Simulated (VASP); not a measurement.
# Li3In (Fm-3m) in VASP: single point with r2SCAN+D3(BJ)

Aim: the single point of Li3In with r2SCAN+D3(BJ).

Everything below comes from runs of VASP 6.6.1. Logs are shortened: lines on timing, memory, paths and dates and some standing lists are left out, and cuts for length are marked.

## (1) The cell of the first run

The structure is cubic, space group Fm-3m (No. 225). Conventional cell: a = 6.587 Å, b = 6.587 Å, c = 6.587 Å, α = 90.00°, β = 90.00°, γ = 90.00°. Within 3.8 Å of Li (site symmetry -43m) lie 10 Li at 2.85 to 3.29 Å and 4 In at 2.85 Å. Li (site symmetry m-3m) has 8 Li at 2.85 Å and 6 In at 3.29 Å within 3.8 Å. In (site symmetry m-3m) has 14 Li at 2.85 to 3.29 Å within 3.8 Å.

## (2) Single point, r2SCAN+D3(BJ)

File POSCAR:

```
Li3In
1.0
    0.0000000000      3.2934690000      3.2934690000
    3.2934690000      0.0000000000      3.2934690000
    6.5869380000      6.5869380000      0.0000000000
Li In
6 2
Direct
    0.2500000000      0.2500000000      0.1250000000
    0.7500000000      0.7500000000      0.3750000000
    0.5000000000      0.5000000000      0.2500000000
    0.2500000000      0.2500000000      0.6250000000
    0.7500000000      0.7500000000      0.8750000000
    0.5000000000      0.5000000000      0.7500000000
    0.0000000000      0.0000000000      0.0000000000
    0.0000000000      0.0000000000      0.5000000000
```

File INCAR.step1:

```
SYSTEM = Li3In
PREC     = Accurate       ! precision mode
ENCUT    = 830            ! plane-wave cutoff, eV
ISMEAR   = 1              ! smearing method
SIGMA    = 0.1            ! smearing width, eV
LREAL    = .False.        ! projectors in reciprocal space
LASPH    = .True.         ! aspherical terms in the spheres
NELM     = 120            ! most SCF steps
NBANDS   = 32             ! bands
GGA      = PE             ! functional
ALGO     = Normal         ! electronic algorithm
EDIFF    = 1E-5           ! SCF threshold, eV
LWAVE    = .True.         ! write WAVECAR
LCHARG   = .False.        ! write CHGCAR
GGA_COMPAT= .False.
```

File INCAR.step2:

```
SYSTEM = Li3In
PREC     = Accurate       ! precision mode
ENCUT    = 830            ! plane-wave cutoff, eV
EDIFF    = 1E-6           ! SCF threshold, eV
ISMEAR   = 1              ! smearing method
SIGMA    = 0.1            ! smearing width, eV
LREAL    = .False.        ! projectors in reciprocal space
LASPH    = .True.         ! aspherical terms in the spheres
NELM     = 120            ! most SCF steps
ALGO     = Normal         ! electronic algorithm
ISIF     = 2              ! what is computed and relaxed
LWAVE    = .False.        ! write WAVECAR
LCHARG   = .False.        ! write CHGCAR
METAGGA  = R2SCAN         ! meta-GGA
LMIXTAU  = .True.       
IVDW     = 12             ! dispersion correction
VDW_S6   = 1.0          
VDW_S8   = 0.78981345   
VDW_A1   = 0.49484001   
VDW_A2   = 5.73083694   
NBANDS   = 32             ! bands
ISTART   = 1            
GGA_COMPAT= .False.
```

File KPOINTS:

```
Automatic mesh
0
Gamma
  4 4 2
  0 0 0
```

Potentials or basis: VASP PAW PBE potentials, release 64 (Li_sv, In_d).

On the command line:

```bash
cat potpaw_PBE.64/Li_sv/POTCAR potpaw_PBE.64/In_d/POTCAR > POTCAR
cp INCAR.step1 INCAR
mpirun -np 1 vasp_std > vasp.out
cp INCAR.step2 INCAR
mpirun -np 1 vasp_std > vasp.out
```

OUTCAR:

```text
SYSTEM = Li3In
   PREC = Accurate
   ENCUT = 830
   EDIFF = 1E-6
   ISMEAR = 1
   LREAL = .False.
   LASPH = .True.
   NELM = 120
   ISIF = 2
   METAGGA = R2SCAN
   IVDW = 12
   ISTART = 1
 IVDW          = 12

 ion  position               nearest neighbor table
   1  0.250  0.250  0.125-   7 2.85   7 2.85   7 2.85   8 2.85
   2  0.750  0.750  0.375-   7 2.85   8 2.85   8 2.85   8 2.85
   3  0.500  0.500  0.250-   7 3.29   7 3.29   8 3.29   7 3.29   8 3.29   8 3.29
   4  0.250  0.250  0.625-   8 2.85   8 2.85   7 2.85   8 2.85
   5  0.750  0.750  0.875-   7 2.85   8 2.85   7 2.85   7 2.85
   6  0.500  0.500  0.750-   8 3.29   7 3.29   8 3.29   7 3.29   8 3.29   7 3.29
   7  0.000  0.000  0.000-   5 2.85   5 2.85   1 2.85   2 2.85   4 2.85   5 2.85   1 2.85   1 2.85
                             3 3.29   6 3.29   6 3.29   3 3.29   6 3.29   3 3.29
   8  0.000  0.000  0.500-   2 2.85   2 2.85   1 2.85   2 2.85   4 2.85   5 2.85   4 2.85   4 2.85
                             3 3.29   6 3.29   3 3.29   3 3.29   6 3.29   6 3.29

  LATTYP: Found a trigonal (rhomboedric) cell.
 ALAT       =     8.0673185337
 COS(alpha) =     0.8333333333

  Lattice vectors:

 A1 = (   6.5869380000,   3.2934690000,  -3.2934690000)
 A2 = (   3.2934690000,   3.2934690000,  -6.5869380000)
 A3 = (   3.2934690000,   6.5869380000,  -3.2934690000)

Analysis of symmetry for initial positions (statically):
=====================================================================
 Subroutine PRICEL returns following result:

  LATTYP: Found a face centered cubic cell.
 ALAT       =     6.5869380000

  Lattice vectors:

 A1 = (   0.0000000000,   3.2934690000,   3.2934690000)
 A2 = (   3.2934690000,   0.0000000000,   3.2934690000)
 A3 = (   3.2934690000,   3.2934690000,   0.0000000000)

   2 primitive cells build up your supercell.

 Routine SETGRP: Setting up the symmetry group for a
 trigonal (rhombohedral) supercell.

 Subroutine GETGRP returns: Found 12 space group operations
 (whereof 12 operations were pure point group operations)
 out of a pool of 12 trial point group operations.

The static configuration has the point symmetry D_3d.

Analysis of symmetry for dynamics (positions and initial velocities):
=====================================================================
 Subroutine PRICEL returns following result:

  LATTYP: Found a face centered cubic cell.
 ALAT       =     6.5869380000

  Lattice vectors:
[... 124 lines left out ...]
   IBRION =     -1    ionic relax: 0-MD 1-quasi-New 2-CG
   NFREE  =      0    steps in history (QN), initial steepest desc. (CG)
   ISIF   =      2    stress and relaxation
   ISYM   =      2    0-nonsym 1-usesym 2-fastsym
   POTIM  = 0.5000    time-step for ionic-motion
   TEBEG  =    0.0;   TEEND  =   0.0 temperature during run
   PSTRESS=    0.0 pullay stress
   NELECT =      44.0000    total number of electrons
   NUPDOWN=      -1.0000    fix difference up-down
   EMIN   =  10.00;   EMAX   =-10.00  energy-range for DOS
   EFERMI =   0.00;   METHOD = LEGACY
   ISMEAR =     1;   SIGMA  =   0.10  broadening in eV -4-tet -1-fermi 0-gaus
   EFERMI_NEDOS =   21; number of points for ismear=-14 and -15
   IALGO  =     38    algorithm
   IMIX   =      4    mixing-type and parameters
     AMIX     =   0.40;   BMIX     =  1.00
     AMIX_MAG =   1.60;   BMIX_MAG =  1.00
  volume/ion in A,a.u.               =      17.86       120.54
  Fermi-wavevector in a.u.,A,eV,Ry     =   1.105483  2.089060 16.627586  1.222093
  Thomas-Fermi vector in A             =   2.241971
   LORBIT       =      0    0 simple, 1 ext, 2 COOP (PROOUT), +10 PAW based schemes
   METAGGA = R2SCAN    functional components
   LHFCALC =     F    Hartree Fock is set to
   AEXX    =    0.0000 exact exchange contribution
   IVDW    =    12    specifies the selected vdW correction
   LEPSILON=     F    determine dielectric tensor
   LRPA    =     F    only Hartree local field effects (RPA)
 non-spin polarized calculation
 Methfessel and Paxton  Order N= 1 SIGMA  =   0.10
  energy-cutoff  :      830.00
  volume of cell :      142.90
 maximum number of plane-waves:      7778
 NGX is ok and might be reduce to    48
   NGX = 21   NGY = 21   NGZ = 43

 number of electron      43.9999999 magnetization

 Free energy of the ion-electron system (eV)
  ---------------------------------------------------
  ext. energy  EPLUGINS =         0.00000000
  ---------------------------------------------------
  free energy    TOTEN  =       -61.83769175 eV

  energy without entropy =      -61.82090945  energy(sigma->0) =      -61.83209765

 E-fermi :   3.2929     XC(G=0):  -9.3083

 val. band max:        3.2674141536   @ k =   0.2500   0.0000   0.0000
 cond. band min:       3.5292692956   @ k =   0.2500   0.2500   0.0000
 fundamental gap:      0.2618551420
 Fermi energy:         3.2928891427

 k-point     1 :       0.0000    0.0000    0.0000
  band No.  band energies     occupation
      1     -44.5460      2.00000
      2     -44.5454      2.00000
      3     -44.0399      2.00000
      4     -44.0359      2.00000
      5     -44.0357      2.00000
      6     -44.0314      2.00000
[... 269 lines left out ...]
     31      10.5232      0.00000
     32      10.5232      0.00000

------------------------ aborting loop because EDIFF is reached ----------------------------------------

 Edisp (eV)   -0.94769

 E8    (eV) :    -0.3346

  FORCE on cell =-STRESS in cart. coord.  units (eV):
  Direction    XX          YY          ZZ          XY          YZ          ZX
  --------------------------------------------------------------------------------------
  -------------------------------------------------------------------------------------
  Total      -0.65241    -0.65241    -0.65241     0.02061    -0.02061    -0.02061
  in kB      -7.31495    -7.31495    -7.31495     0.23108    -0.23108    -0.23108
  external pressure =       -7.31 kB  Pullay stress =        0.00 kB

 VOLUME and BASIS-vectors are now :
 -----------------------------------------------------------------------------
  energy-cutoff  :      830.00
  volume of cell :      142.90
      direct lattice vectors                 reciprocal lattice vectors
     0.000000000  3.293469000  3.293469000    -0.151815608  0.151815608  0.151815608
     3.293469000  0.000000000  3.293469000     0.151815608 -0.151815608  0.151815608
     6.586938000  6.586938000  0.000000000     0.075907804  0.075907804 -0.075907804

 POSITION                                       TOTAL-FORCE (eV/Angst)
 -----------------------------------------------------------------------------------
      1.64673      1.64673      1.64673        -0.004104     -0.004104      0.004104
      4.94020      4.94020      4.94020         0.004104      0.004104     -0.004104
      3.29347      3.29347      3.29347        -0.000000     -0.000000      0.000000
      4.94020      4.94020      1.64673        -0.004104     -0.004104      0.004104
      8.23367      8.23367      4.94020         0.004104      0.004104     -0.004104
      6.58694      6.58694      3.29347        -0.000000     -0.000000      0.000000
      0.00000      0.00000      0.00000        -0.000000     -0.000000      0.000000
      3.29347      3.29347      0.00000        -0.000000     -0.000000      0.000000
 -----------------------------------------------------------------------------------
    total drift:                               -0.000000      0.000000      0.000000

  FREE ENERGIE OF THE ION-ELECTRON SYSTEM (eV)
  ---------------------------------------------------
  free  energy   TOTEN  =       -62.7853858039 eV

  energy  without entropy=      -62.7686035017  energy(sigma->0) =      -62.77979170
```

Wall time 6.1 min (1 thread of Intel Xeon 6975P-C (Granite Rapids), shared host); peak memory 0.54 GiB.

Results:

```yaml
Free_energy: -62.7854 eV
Pressure: -0.7 GPa
Band_gap_on_the_k_mesh: zero (bands 22 and 23 overlap by 3.37 eV)
Dispersion_energy_per_atom: -0.118 eV
```

Caveat: the k points lie up to 0.41 Å⁻¹ apart, too coarse for converged energies and pressures of a metal; the PAW data sets were made with another functional, which shifts forces and pressure a little; spin-orbit coupling is left out, which moves the levels of the heavy elements.
